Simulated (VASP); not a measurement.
**MnSe: single point with PBE**

MnSe:

```xyz
2
Lattice="0.0000 2.9100 2.9100 2.9100 0.0000 2.9100 2.9100 2.9100 0.0000" Properties=species:S:1:pos:R:3 pbc="T T T"
Se    4.3650    4.3650    4.3650
Mn    0.0000    0.0000    0.0000
```

* Program: VASP 6.6.1
* Task: single point
* Functional: PBE
* Potentials or basis: VASP PAW PBE potentials, release 64 (Se, Mn_pv)
* Cutoff: 520 eV
* k mesh: 8 × 8 × 8
* Occupations: fermi-dirac, width 0.05 eV
* Spin: collinear spin, ferromagnetic start
* Starting moments: [0.0, 5.5] μB
* Further INCAR settings: ALGO = Normal; EDIFF = 1e-06; NBANDS = 20

```
Pressure                                              : 2.7 GPa
Band gap on the k mesh                                : none (metal or under the smearing width)
Net moment                                            : 4.88 μB per cell
Site moments                                          : Se +0.09; Mn +4.30 μB
Valence electrons inside the program's atomic spheres : Se 3.92; Mn 11.38
```

Levels at points of the mesh, in eV from the Fermi level:
Spin up:
| k point | band 10 | band 11 | band 12 | band 13 | band 14 | band 15 |
| --- | --- | --- | --- | --- | --- | --- |
| (0.00, 0.00, 0.00) | 0.32 | 0.32 | 0.32 | 0.68 | 5.46 | 5.46 |
| (0.50, 0.00, 0.00) | -3.00 | -0.73 | -0.73 | 2.52 | 5.94 | 5.94 |
| (0.50, 0.50, 0.00) | -2.84 | -2.17 | -2.17 | 2.45 | 3.89 | 9.31 |
Spin down:
```
           k point  band 3  band 4  band 5  band 6  band 7  band 8  band 9  band 10  band 11  band 12
(0.00, 0.00, 0.00)  -46.28  -13.71   -2.98   -2.98   -2.98    0.74    0.74     1.67     2.92     2.92
(0.50, 0.00, 0.00)  -46.28  -13.15   -4.97   -2.93   -2.93    0.75    0.84     0.84     1.93     1.93
(0.50, 0.50, 0.00)  -46.28  -12.96   -4.88   -3.08   -3.08    0.00    0.74     1.08     1.14     1.14
```

Run time: 35 s on 1 thread of AMD EPYC 9R45 96-Core Processor (Zen 5), on a shared host, peak memory 0.19 GiB.

Caveat: a cell with one magnetic atom can't hold antiferromagnetic order, which such compounds often take; semilocal functionals often make such compounds metallic where correlation or magnetic order opens a gap, which also shifts bond lengths. With open d or f shells a metallic result of PBE can be an artefact of self-interaction; +U or a hybrid may open a gap.
